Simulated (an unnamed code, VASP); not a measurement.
# Cross-check of Cu2O between VASP and the unnamed code

One calculation is typed for both programs; each brings its own data sets and cutoff. How far apart do they land? The cell is taken from a series of VASP runs on this material, whose earlier steps may have relaxed, scaled or displaced it; both programs get it as it stands.

Calculated with the unnamed code; plane waves, with VASP 6.6.1 beside it; band structure at PBEsol.

**1. Set-up**

Symmetry: Pn-3m, No. 224, cubic system. The conventional cell has a = 4.260 Å, b = 4.260 Å, c = 4.260 Å, α = 90.00°, β = 90.00°, γ = 90.00°. Cu has 2 O at 1.84 Å nearest. Nearest to O lie 4 Cu at 1.84 Å. Farther neighbours and most contacts between anions are not listed.

**2. The unnamed code: band structure, PBEsol**

The unnamed code runs on its default PAW (the set named soft_2) files.

The same path points are solved in both programs, so levels can be compared one by one.

input.yaml

```yaml
crystal:
  lattice:
    - [4.26, 0.0, 0.0]
    - [0.0, 4.26, 0.0]
    - [0.0, 0.0, 4.26]
  atoms:
    - { symbol: Cu, position: [0.25, 0.25, 0.25] }
    - { symbol: Cu, position: [0.25, 0.75, 0.75] }
    - { symbol: Cu, position: [0.75, 0.75, 0.25] }
    - { symbol: Cu, position: [0.75, 0.25, 0.75] }
    - { symbol: O, position: [0.0, 0.0, 0.0] }
    - { symbol: O, position: [0.5, 0.5, 0.5] }
hamiltonian:
  xc: pbesol
  pseudopotentials: { kind: paw }
kpoints:
  mp_grid: { grid: [10, 10, 10] }
  band_path:
    path:
      - [0.0, 0.0, 0.0]
      - [0.0, 0.08696, 0.0]
      - [0.0, 0.19565, 0.0]
      - [0.0, 0.30435, 0.0]
      - [0.0, 0.41304, 0.0]
      - [0.0, 0.5, 0.0]
      - [0.1087, 0.5, 0.0]
      - [0.21739, 0.5, 0.0]
      - [0.32609, 0.5, 0.0]
      - [0.43478, 0.5, 0.0]
      - [0.47826, 0.47826, 0.0]
      - [0.36957, 0.36957, 0.0]
      - [0.26087, 0.26087, 0.0]
      - [0.15217, 0.15217, 0.0]
      - [0.04348, 0.04348, 0.0]
      - [0.02174, 0.02174, 0.02174]
      - [0.13043, 0.13043, 0.13043]
      - [0.23913, 0.23913, 0.23913]
      - [0.34783, 0.34783, 0.34783]
      - [0.45652, 0.45652, 0.45652]
      - [0.45652, 0.5, 0.45652]
      - [0.34783, 0.5, 0.34783]
      - [0.23913, 0.5, 0.23913]
      - [0.13043, 0.5, 0.13043]
      - [0.02174, 0.5, 0.02174]
      - [0.5, 0.5, 0.06522]
      - [0.5, 0.5, 0.17391]
      - [0.5, 0.5, 0.28261]
      - [0.5, 0.5, 0.3913]
      - [0.5, 0.5, 0.5]
    npoints: 1
scf:
  occupations: { method: gaussian, width: 0.02 }
  n_extra_bands: 9
output:
  forces: true
  stress: true
  eigenvalues: true
```

Launch:

```sh
> dft run input.yaml --threads 4 --pin off --max-ram 9216MiB --backend cpu --events-out ev --progress --plain --runs-dir out
```

Numbers of over 12 decimals in the logs are rounded to 6 here.

Log:

```text
scf.n_extra_bands = 9 over 44 filled bands (N_el = 88.0): the run solves 53 bands
Engine: dft, aarch64-unknown-linux-gnu
Pseudopotentials: kind: paw
Pseudopotential: Cu, paw, valence charge 19, recommended cutoff 420 eV (normal), Cu.paw
Pseudopotential: O, paw, valence charge 6, recommended cutoff 420 eV (normal), O.paw
Functional definition: PBEsol
  exchange = pbesol_x
  correlation = pbesol_c
Crystal: 6 atoms, lattice volume = 77.309 Å³
Basis set: ecut = 420 eV, 1503 PW (Γ), exchange–correlation on 60×60×60 points (8 copies of the dense FFT grid, shifted against one another)
Bands: 53, of which v1, the nominal top of the filled ones, is band 44 counted from 1 (43 counted from 0)
Symmetry: 48 space group operations
Space group: Pn-3m (ITA 224), of the structure as read, at distance tolerance 4.3e-5 Å
k-points: 56 of 1000
Non-local potential: Cu, projectors of the file, l = 0: 3, l = 1: 2, l = 2: 3, l = 3: 1
Non-local potential: O, projectors of the file, l = 0: 2, l = 1: 2, l = 2: 1
PAW form: soft (Blöchl's): semilocal exchange-correlation on the pseudo side does not see the compensation charge
PAW frozen core: Cu, regenerated for the run's functional, and the local potential with it (the file was generated under x = pbe(κ = 0.804, μ = 0.219515), c = pbe(β = 0.066725))
PAW frozen core: O, regenerated for the run's functional, and the local potential with it (the file was generated under x = pbe(κ = 0.804, μ = 0.219515), c = pbe(β = 0.066725))
PAW one-centre angular grid: Cu, 590 points (default); XC on 64 Gauss nodes
PAW one-centre angular grid: O, 110 points (default); XC on 64 Gauss nodes
Initial density: superposition of atomic densities (neutral atoms: chi_scale 0, normalization atom), corrected by the library's trained network
Initial wavefunctions: pseudopotential atomic-orbital guess
Functional: x = pbesol(κ = 0.804, μ = 0.123457), c = pbesol(β = 0.046)
SCF iter   1: F=—  HF=-27473.973342 eV  |F-HF|=—  |Δ(HF+E_count)|=         —  Δρ=1.99e-2  dr2=2.03e-1  ethr=1.77e-3  ⟨swp⟩=6.2  Hψ=10222  notcnv=0  defer=1
preconditioner: auto → Resta (q_TF=auto, 2.788 Å⁻¹)  ε∞=11.2  [insulator: Δε(μ)=0.493 eV  Ē_g=9.879 eV  σ=0.020 eV  W_gap=1.00  n_scr=26 (ndim 8)  ℏωp=31.6 eV  f_vac=0.023  D(μ)=0.00/eV (n_scr^D=0)  ε∞_Penn≈11.2]
SCF iter   2: F=—  HF=-27473.940638 eV  |F-HF|=—  |Δ(HF+E_count)|=   3.27e-2  Δρ=9.84e-3  dr2=3.88e-2  ethr=2.31e-4  ⟨swp⟩=2.2  Hψ=5242  notcnv=0  defer=161
SCF iter   3: F=—  HF=-27473.926310 eV  |F-HF|=—  |Δ(HF+E_count)|=   1.43e-2  Δρ=4.03e-3  dr2=8.48e-3  ethr=4.41e-5  ⟨swp⟩=2.6  Hψ=5041  notcnv=0  defer=161
SCF iter   4: F=—  HF=-27473.924950 eV  |F-HF|=—  |Δ(HF+E_count)|=   1.36e-3  Δρ=1.38e-3  dr2=1.29e-3  ethr=9.63e-6  ⟨swp⟩=2.4  Hψ=3841  notcnv=0  defer=161
SCF iter   5: F=—  HF=-27473.924756 eV  |F-HF|=—  |Δ(HF+E_count)|=   1.94e-4  Δρ=3.79e-4  dr2=6.74e-5  ethr=1.46e-6  ⟨swp⟩=2.4  Hψ=3914  notcnv=0  defer=161
SCF iter   6: F=—  HF=-27473.924680 eV  |F-HF|=—  |Δ(HF+E_count)|=   7.64e-5  Δρ=7.31e-5  dr2=3.84e-6  ethr=7.66e-8  ⟨swp⟩=2.0  Hψ=4200  notcnv=0  defer=161
SCF iter   7: F=—  HF=-27473.924680 eV  |F-HF|=—  |Δ(HF+E_count)|=   2.26e-8  Δρ=3.71e-5  dr2=8.84e-7  ethr=4.36e-9  ⟨swp⟩=2.0  Hψ=4391  notcnv=0  defer=161
SCF iter   8: F=-27473.924680 eV  HF=-27473.924680 eV  |F-HF|=1.70e-9  |Δ(HF+E_count)|=  4.47e-10  Δρ=2.90e-6  dr2=5.57e-9  ethr=1.14e-10  ⟨swp⟩=7.3  Hψ=12096  notcnv=0
SCF 1 converged in 8 iterations: F = -27473.924680 eV  dr2 = 5.57e-9
  greatest PAW one-centre occupation: 1.000 electrons in one spin orbital (limit 2), on the Cu atom at site 3 (counted from 0), in its partial waves of l = 0
NSCF: frozen V_eff on 30 k-points
SCF converged after 8 iterations
Free energy (F): -27473.924680 eV
Harris-Foulkes:  -27473.924680 eV  (|F-HF|=1.70e-9)
Internal energy: -27473.924680 eV  (E = F + TS)
E sigma→0 (E₀):  -27473.924680 eV
Fermi energy:    11.076031 eV
--- Per-component energies (eV) ---
  E_band       = -1839.623390
  E_kinetic    = 1543.095715
  E_local      = -19732.954890  (includes V_loc(G=0)·N_el)
  E_nonlocal   = 1684.226389
  E_hartree    = 8598.952888
  E_xc         = -493.693709
  E_vxc        = -637.855793  (∫ρ·V_xc dr)
  E_paw        = -6824.193252  (= ΣΔE_a)
  E_vpaw       = -1894.051023  (= ΣTr[D̂ρ^β])
  E_aug_tail   = 0.005945  (compensation charges beyond the density's cutoff)
  E_ewald      = -12250.259150
  E_core_change = 0.895385  (= ΣΔE_core)
  E_smearing   = -0.000000  (= −TS)
  E_closure    = 0.000000  (closes the sum)
  Σ components = -27473.924680   (vs F -27473.924680, Δ=0.00e0)
--- Forces (eV/Å), atoms counted from 1 ---
  atom   1  Cu     0.00000000    -0.00000000     0.00000000
  atom   2  Cu     0.00000000    -0.00000000    -0.00000000
  atom   3  Cu     0.00000000    -0.00000000    -0.00000000
  atom   4  Cu     0.00000000    -0.00000000     0.00000000
  atom   5  O      0.00000000    -0.00000000     0.00000000
  atom   6  O      0.00000000    -0.00000000    -0.00000000
  max |Σ_I F_I| component: 1.62e-17 eV/Å
--- Stress (GPa, compression-positive) ---
       -3.277432       0.000000       0.000000
        0.000000      -3.277432       0.000000
        0.000000       0.000000      -3.277432
  P = ⅓ Tr σ = -3.2774 GPa (-32.774 kbar)
--- Band table (eV; the first three rows and the last of 56) ---
  k-point 0: bands = [... 40 lower, 9.2781, 10.8265, 10.8265, 10.8265, 11.3247, 11.9741, 11.9741, 18.6928, ... 5 higher]
  k-point 1: bands = [... 40 lower, 9.2678, 10.3874, 10.8013, 10.8013, 11.4124, 12.1416, 12.4442, 18.4535, ... 5 higher]
  k-point 2: bands = [... 40 lower, 9.2501, 9.7329, 10.7275, 10.7275, 11.6681, 12.5943, 13.1250, 18.1353, ... 5 higher]
  k-point 55: bands = [... 40 lower, 9.8185, 10.2597, 10.2597, 10.2597, 13.1953, 13.1953, 13.1953, 15.6670, ... 5 higher]
```

Run time: 5.3 s. Hardware: 4 threads of Arm Neoverse V1, shared host; peak memory 0.47 GiB; 20 s of CPU time.

In the SCF lines HF is the Harris–Foulkes energy and dr2 the Hartree energy of the density residual, in eV; the loop may stop once dr2 is under the threshold and the program's other checks hold. Hψ counts applications of the Hamiltonian.

**3. VASP: band structure, PBEsol**

The same cell, functional, mesh and smearing now go to VASP, with its own data sets and cutoff.

Lines of VASP's logs that name or quote its potential files are left out.

INCAR

```
SYSTEM = Cu2O
PREC = Accurate
ENCUT = 520
EDIFF = 1E-06
NELM = 100
ISMEAR = 0
SIGMA = 0.02
LREAL = .FALSE.
ALGO = Normal
GGA = PS
NBANDS = 44
LORBIT = 11
LWAVE = .FALSE.
LCHARG = .FALSE.
KPAR = 4
ISIF = 2
```

POSCAR

```
Cu2O
1.0
    4.2600000000      0.0000000000      0.0000000000
    0.0000000000      4.2600000000      0.0000000000
    0.0000000000      0.0000000000      4.2600000000
Cu O
4 2
Direct
    0.2500000000      0.2500000000      0.2500000000
    0.2500000000      0.7500000000      0.7500000000
    0.7500000000      0.7500000000      0.2500000000
    0.7500000000      0.2500000000      0.7500000000
    0.0000000000      0.0000000000      0.0000000000
    0.5000000000      0.5000000000      0.5000000000
```

KPOINTS

```
Automatic mesh
0
Gamma
10 10 10
0 0 0
```

KPOINTS_OPT

```
Line mode
24
Line-mode
Reciprocal
  0.00000000   0.00000000   0.00000000 GAMMA
  0.00000000   0.50000000   0.00000000 X

  0.00000000   0.50000000   0.00000000 X
  0.50000000   0.50000000   0.00000000 M

  0.50000000   0.50000000   0.00000000 M
  0.00000000   0.00000000   0.00000000 GAMMA

  0.00000000   0.00000000   0.00000000 GAMMA
  0.50000000   0.50000000   0.50000000 R

  0.50000000   0.50000000   0.50000000 R
  0.00000000   0.50000000   0.00000000 X

  0.50000000   0.50000000   0.00000000 M
  0.50000000   0.50000000   0.50000000 R
```

PAW data sets: Cu and O (PBE family, release 64).

Launch:

```sh
> mpirun -np 4 vasp_std
```

Log:

```text
[banner, memory and clock lines left out]
running    4 mpi-ranks, on    1 nodes
 distrk:  each k-point on    1 cores,    4 groups
 distr:  one band on    1 cores,    1 groups

 POSCAR found type information on POSCAR CuO
 POSCAR found :  2 types and       6 ions
|                                                                             |
|               ----> ADVICE to this user running VASP <----                  |
|                                                                             |
|     You enforced a specific xc type in the INCAR file but a different       |
|     [... a line on the potential file left out ...]
|     I HOPE YOU KNOW WHAT YOU ARE DOING!                                     |
|                                                                             |

 LDA part: xc-table for (Slater+PW92), standard interpolation
 POSCAR, INCAR and KPOINTS ok, starting setup
 FFT: planning ... GRIDC
 FFT: planning ... GRID_SOFT
 FFT: planning ... GRID
 WAVECAR not read
 entering main loop
       N       E                     dE             d eps       ncg     rms          rms(c)
DAV:   1     0.556306933009E+03    0.55631E+03   -0.23520E+04  4976   0.200E+03
DAV:   2     0.643773564347E+02   -0.49193E+03   -0.45205E+03  4928   0.412E+02
DAV:   3    -0.303065998514E+02   -0.94684E+02   -0.87805E+02  5236   0.190E+02
DAV:   4    -0.361548901692E+02   -0.58483E+01   -0.57634E+01  6812   0.570E+01
DAV:   5    -0.362375227197E+02   -0.82633E-01   -0.82565E-01  6336   0.713E+00    0.193E+01
DAV:   6    -0.339456073087E+02    0.22919E+01   -0.43887E+01  6384   0.122E+02    0.135E+01
DAV:   7    -0.299486058926E+02    0.39970E+01   -0.12787E+01  6664   0.796E+01    0.281E+00
DAV:   8    -0.299660158256E+02   -0.17410E-01   -0.96341E-01  6888   0.605E+00    0.152E+00
DAV:   9    -0.299377755661E+02    0.28240E-01   -0.55671E-02  6196   0.269E+00    0.539E-01
DAV:  10    -0.299332949840E+02    0.44806E-02   -0.18371E-02  6856   0.198E+00    0.167E-01
DAV:  11    -0.299330891433E+02    0.20584E-03   -0.17993E-03  7308   0.480E-01    0.619E-02
DAV:  12    -0.299330268588E+02    0.62285E-04   -0.25117E-04  6776   0.167E-01    0.150E-02
DAV:  13    -0.299330277008E+02   -0.84200E-06   -0.49427E-05  6968   0.860E-02    0.625E-03
DAV:  14    -0.299330274482E+02    0.25254E-06   -0.43638E-06  5112   0.311E-02
   1 F= -.29933027E+02 E0= -.29933027E+02  d E =-.382831E-27
 Start KPOINTS_OPT (optional k-point list driver)
k-point batch [1-56\144]
       N       E                     dE             ncg
DAV:   1     0.332465265765E+05   -0.30556E+05     5060
DAV:   2     0.678921970981E+04   -0.26457E+05     4936
DAV:   3     0.164598159303E+04   -0.51432E+04     5248
DAV:   4     0.133368401623E+04   -0.31230E+03     6388
DAV:   5     0.132937493654E+04   -0.43091E+01     5964
DAV:   6     0.132928148219E+04   -0.93454E-01     6236
DAV:   7     0.132927804949E+04   -0.34327E-02     6096
DAV:   8     0.132927787788E+04   -0.17161E-03     5552
DAV:   9     0.132927786870E+04   -0.91744E-05     4464
DAV:  10     0.132927786760E+04   -0.11001E-05     3348
DAV:  11     0.132927786722E+04   -0.38474E-06     3152
[...]
k-point batch [113-144\144]
       N       E                     dE             ncg
DAV:   1     0.639456904275E+05   -0.37571E+05     2896
DAV:   2     0.488772017618E+05   -0.15068E+05     2816
DAV:   3     0.459853898180E+05   -0.28918E+04     2988
DAV:   4     0.458210738974E+05   -0.16432E+03     3632
DAV:   5     0.458184682227E+05   -0.26057E+01     3400
DAV:   6     0.458184050536E+05   -0.63169E-01     3472
DAV:   7     0.458184025235E+05   -0.25302E-02     3396
DAV:   8     0.458184023900E+05   -0.13350E-03     3192
DAV:   9     0.458184023827E+05   -0.72768E-05     2596
DAV:  10     0.458184023820E+05   -0.70335E-06     1928
```

From OUTCAR (step 3):

```text
ion  position               nearest neighbor table
   1  0.250  0.250  0.250-   5 1.84   6 1.84
   2  0.250  0.750  0.750-   5 1.84   6 1.84
   3  0.750  0.750  0.250-   5 1.84   6 1.84
   4  0.750  0.250  0.750-   5 1.84   6 1.84
   5  0.000  0.000  0.000-   1 1.84   2 1.84   3 1.84   4 1.84
   6  0.500  0.500  0.500-   1 1.84   2 1.84   3 1.84   4 1.84

  LATTYP: Found a simple cubic cell.
 ALAT       =     4.2600000000

 Subroutine GETGRP returns: Found 48 space group operations
 (whereof 24 operations were pure point group operations)

The static configuration has the point symmetry T_d .
 The point group associated with its full space group is O_h .

 Found     56 irreducible k-points:

   k-points           NKPTS =     56   k-points in BZ     NKDIM =     56   number of bands    NBANDS=     44

   dimension x,y,z NGX =    32 NGY =   32 NGZ =   32
   dimension x,y,z NGXF=    64 NGYF=   64 NGZF=   64

   ENCUT  =  520.0 eV  38.22 Ry    6.18 a.u.   7.92  7.92  7.92*2*pi/ulx,y,z

   NELECT =      56.0000    total number of electrons

 k-points in reciprocal lattice and weights: Automatic mesh
   0.00000000  0.00000000  0.00000000       0.001
   0.10000000  0.00000000  0.00000000       0.006
   0.20000000  0.00000000  0.00000000       0.006
   0.30000000  0.00000000  0.00000000       0.006
   0.40000000  0.00000000  0.00000000       0.006
   0.50000000  0.00000000  0.00000000       0.003
   0.10000000  0.10000000  0.00000000       0.012
   0.20000000  0.10000000  0.00000000       0.024
   0.30000000  0.10000000  0.00000000       0.024
[...]
0.50000000  0.50000000  0.40000000       0.006
   0.50000000  0.50000000  0.50000000       0.001

 average (electrostatic) potential at core
       1 -65.9209       2 -65.9209       3 -65.9209       4 -65.9209       5 -72.0240
       6 -72.0240

 E-fermi :   4.7535

 k-point     1 :       0.0000    0.0000    0.0000
  band No.  band energies     occupation
    ...
     24       3.0384      2.00000
     25       3.0384      2.00000
     26       4.6081      2.00000
     27       4.6081      2.00000
     28       4.6081      2.00000
     29       5.0991      0.00000
     30       5.7864      0.00000
     31       5.7864      0.00000
     32      12.5040      0.00000
     33      12.5040      0.00000
    ...

 k-point     2 :       0.1000    0.0000    0.0000
  band No.  band energies     occupation
    ...
     24       3.0289      2.00000
     25       3.0289      2.00000
     26       4.1764      2.00000
     27       4.5830      2.00000
     28       4.5830      2.00000
     29       5.1878      0.00000
     30       5.9522      0.00000
     31       6.2487      0.00000
     32      12.2653      0.00000
     33      12.4537      0.00000
    ...

 k-point     3 :       0.2000    0.0000    0.0000
  band No.  band energies     occupation
    ...
     24       3.0186      2.00000
     25       3.0186      2.00000
     26       3.5254      2.00000
     27       4.5095      2.00000
     28       4.5095      2.00000
     29       5.4461      0.00000
     30       6.4017      0.00000
     31       6.9239      0.00000
     32      11.9476      0.00000
     33      12.1498      0.00000
    ...

  Total       -1.1245196     -1.1245196     -1.1245196      0.0000000      0.0000000      0.0000000
  in kB      -23.3049850    -23.3049850    -23.3049850      0.0000000      0.0000000      0.0000000
  external PRESSURE =     -23.3049850 kB  Pullay stress =       0.0000000 kB

  energy-cutoff  :      520.00
  volume of cell :       77.31
      direct lattice vectors                 reciprocal lattice vectors
     4.260000000  0.000000000  0.000000000     0.234741784  0.000000000  0.000000000
     0.000000000  4.260000000  0.000000000     0.000000000  0.234741784  0.000000000
     0.000000000  0.000000000  4.260000000     0.000000000  0.000000000  0.234741784

 POSITION                                       TOTAL-FORCE (eV/Angst)
 -----------------------------------------------------------------------------------
      1.06500      1.06500      1.06500        -0.000000      0.000000     -0.000000
      1.06500      3.19500      3.19500         0.000000      0.000000     -0.000000
      3.19500      3.19500      1.06500         0.000000     -0.000000      0.000000
      3.19500      1.06500      3.19500        -0.000000     -0.000000     -0.000000
      0.00000      0.00000      0.00000         0.000000     -0.000000      0.000000
      2.13000      2.13000      2.13000         0.000000     -0.000000      0.000000
 -----------------------------------------------------------------------------------
    total drift:                               -0.000000      0.000000      0.000000

  FREE ENERGIE OF THE ION-ELECTRON SYSTEM (eV)
  ---------------------------------------------------
  free  energy   TOTEN  =       -29.9330274482 eV

  energy  without entropy=      -29.9330274482  energy(sigma->0) =      -29.93302745

 total charge
# of ion       s       p       d       tot
------------------------------------------
    1        0.428   0.331   9.222   9.980
    2        0.428   0.331   9.222   9.980
    3        0.428   0.331   9.222   9.980
    4        0.428   0.331   9.222   9.980
    5        1.538   3.465   0.000   5.004
    6        1.538   3.465   0.000   5.004
--------------------------------------------------
tot          4.787   8.254  36.886  49.927

[... 3 further parts left out ...]
```

This run has no spin polarisation, so a moment on Cu, if there is one, isn't seen.

**4. Differences**

Known differences besides the potentials themselves: the data sets hold 88 valence electrons in the unnamed code (default PAW (the set named soft_2) files) and 56 in VASP; the cutoff is 420 eV in the unnamed code and 520 eV in VASP; the unnamed code makes its cores anew for this functional, VASP keeps those of its PBE data sets; VASP leaves aspherical gradient terms in its spheres out (LASPH is not set), the unnamed code keeps them. Total energies have different zeros and are not compared.

Both answers:

| quantity | unnamed code | VASP | difference |
| --- | --- | --- | --- |
| pressure (GPa) | -3.28 | -2.33 | -0.95 |
| pressure without the unnamed code's Pulay correction (GPa) | -3.68 | -2.33 | -1.35 |
| gap over the path points (eV) | 0.498 | 0.491 | +0.007 |

Levels at points of the path, from each program's valence-band top (eV; 4 filled, then empty):

| k (reciprocal lattice) | unnamed code | VASP |
| --- | --- | --- |
| 0.000 0.000 0.000 | -1.55 0.00 0.00 0.00 0.50 1.15 1.15 | -1.57 0.00 0.00 0.00 0.49 1.18 1.18 |
| 0.000 0.087 0.000 | -1.56 -0.35 -0.02 -0.02 0.56 1.27 1.53 | -1.58 -0.35 -0.02 -0.02 0.56 1.30 1.55 |
| 0.000 0.196 0.000 | -1.58 -1.07 -0.10 -0.10 0.83 1.74 2.27 | -1.59 -1.06 -0.09 -0.09 0.82 1.77 2.29 |
| 0.000 0.304 0.000 | -1.46 -1.46 -0.22 -0.22 1.26 2.46 2.69 | -1.46 -1.46 -0.22 -0.22 1.26 2.48 2.70 |
| 0.000 0.413 0.000 | -1.26 -1.26 -0.35 -0.35 1.79 2.57 3.35 | -1.26 -1.26 -0.35 -0.35 1.79 2.58 3.37 |
| 0.000 0.500 0.000 | -1.19 -1.19 -0.40 -0.40 2.22 2.22 4.16 | -1.19 -1.19 -0.40 -0.40 2.23 2.23 4.18 |
| 0.109 0.500 0.000 | -1.21 -1.21 -0.44 -0.44 2.24 2.24 4.07 | -1.20 -1.20 -0.44 -0.44 2.25 2.25 4.09 |
| 0.217 0.500 0.000 | -1.24 -1.24 -0.52 -0.52 2.22 2.22 3.89 | -1.24 -1.24 -0.52 -0.52 2.23 2.23 3.91 |
| 0.326 0.500 0.000 | -1.24 -1.24 -0.60 -0.60 2.06 2.06 3.80 | -1.24 -1.24 -0.60 -0.60 2.07 2.07 3.82 |
| 0.435 0.500 0.000 | -1.22 -1.22 -0.65 -0.65 1.89 1.89 3.80 | -1.21 -1.21 -0.65 -0.65 1.90 1.90 3.82 |

Among the levels compared at these points, filled levels agree within 21 meV and empty ones within 31 meV. The unnamed code's pressure holds a Pulay correction of 0.40 GPa; VASP's holds none.

**5. What came out**

```json
{
 "difference in gap over the path points (band structure, PBEsol)": "0.0071 eV",
 "difference in pressure (band structure, PBEsol)": "-0.95 GPa"
}
```

**Reading.** The difference in pressure is -0.95 GPa (band structure, PBEsol), within the 1 GPa picked in this series as the mark of a large difference. 1 further run of this series is not shown here. How closely two codes agree says nothing of how well the functional describes the real material.

[Lines on the potential files, build, host, timing and source positions are cut from VASP's logs without a mark.]

[Logs are printed without paths, hosts, clocks, repeated set-up lines and the standing remarks that a program may print on its own settings, such as how far it seeks lower states.]

[Hosts, paths, dates, database ids (printed as entryN), source tags and the programs' standing remarks are cut or masked in the printed files.]
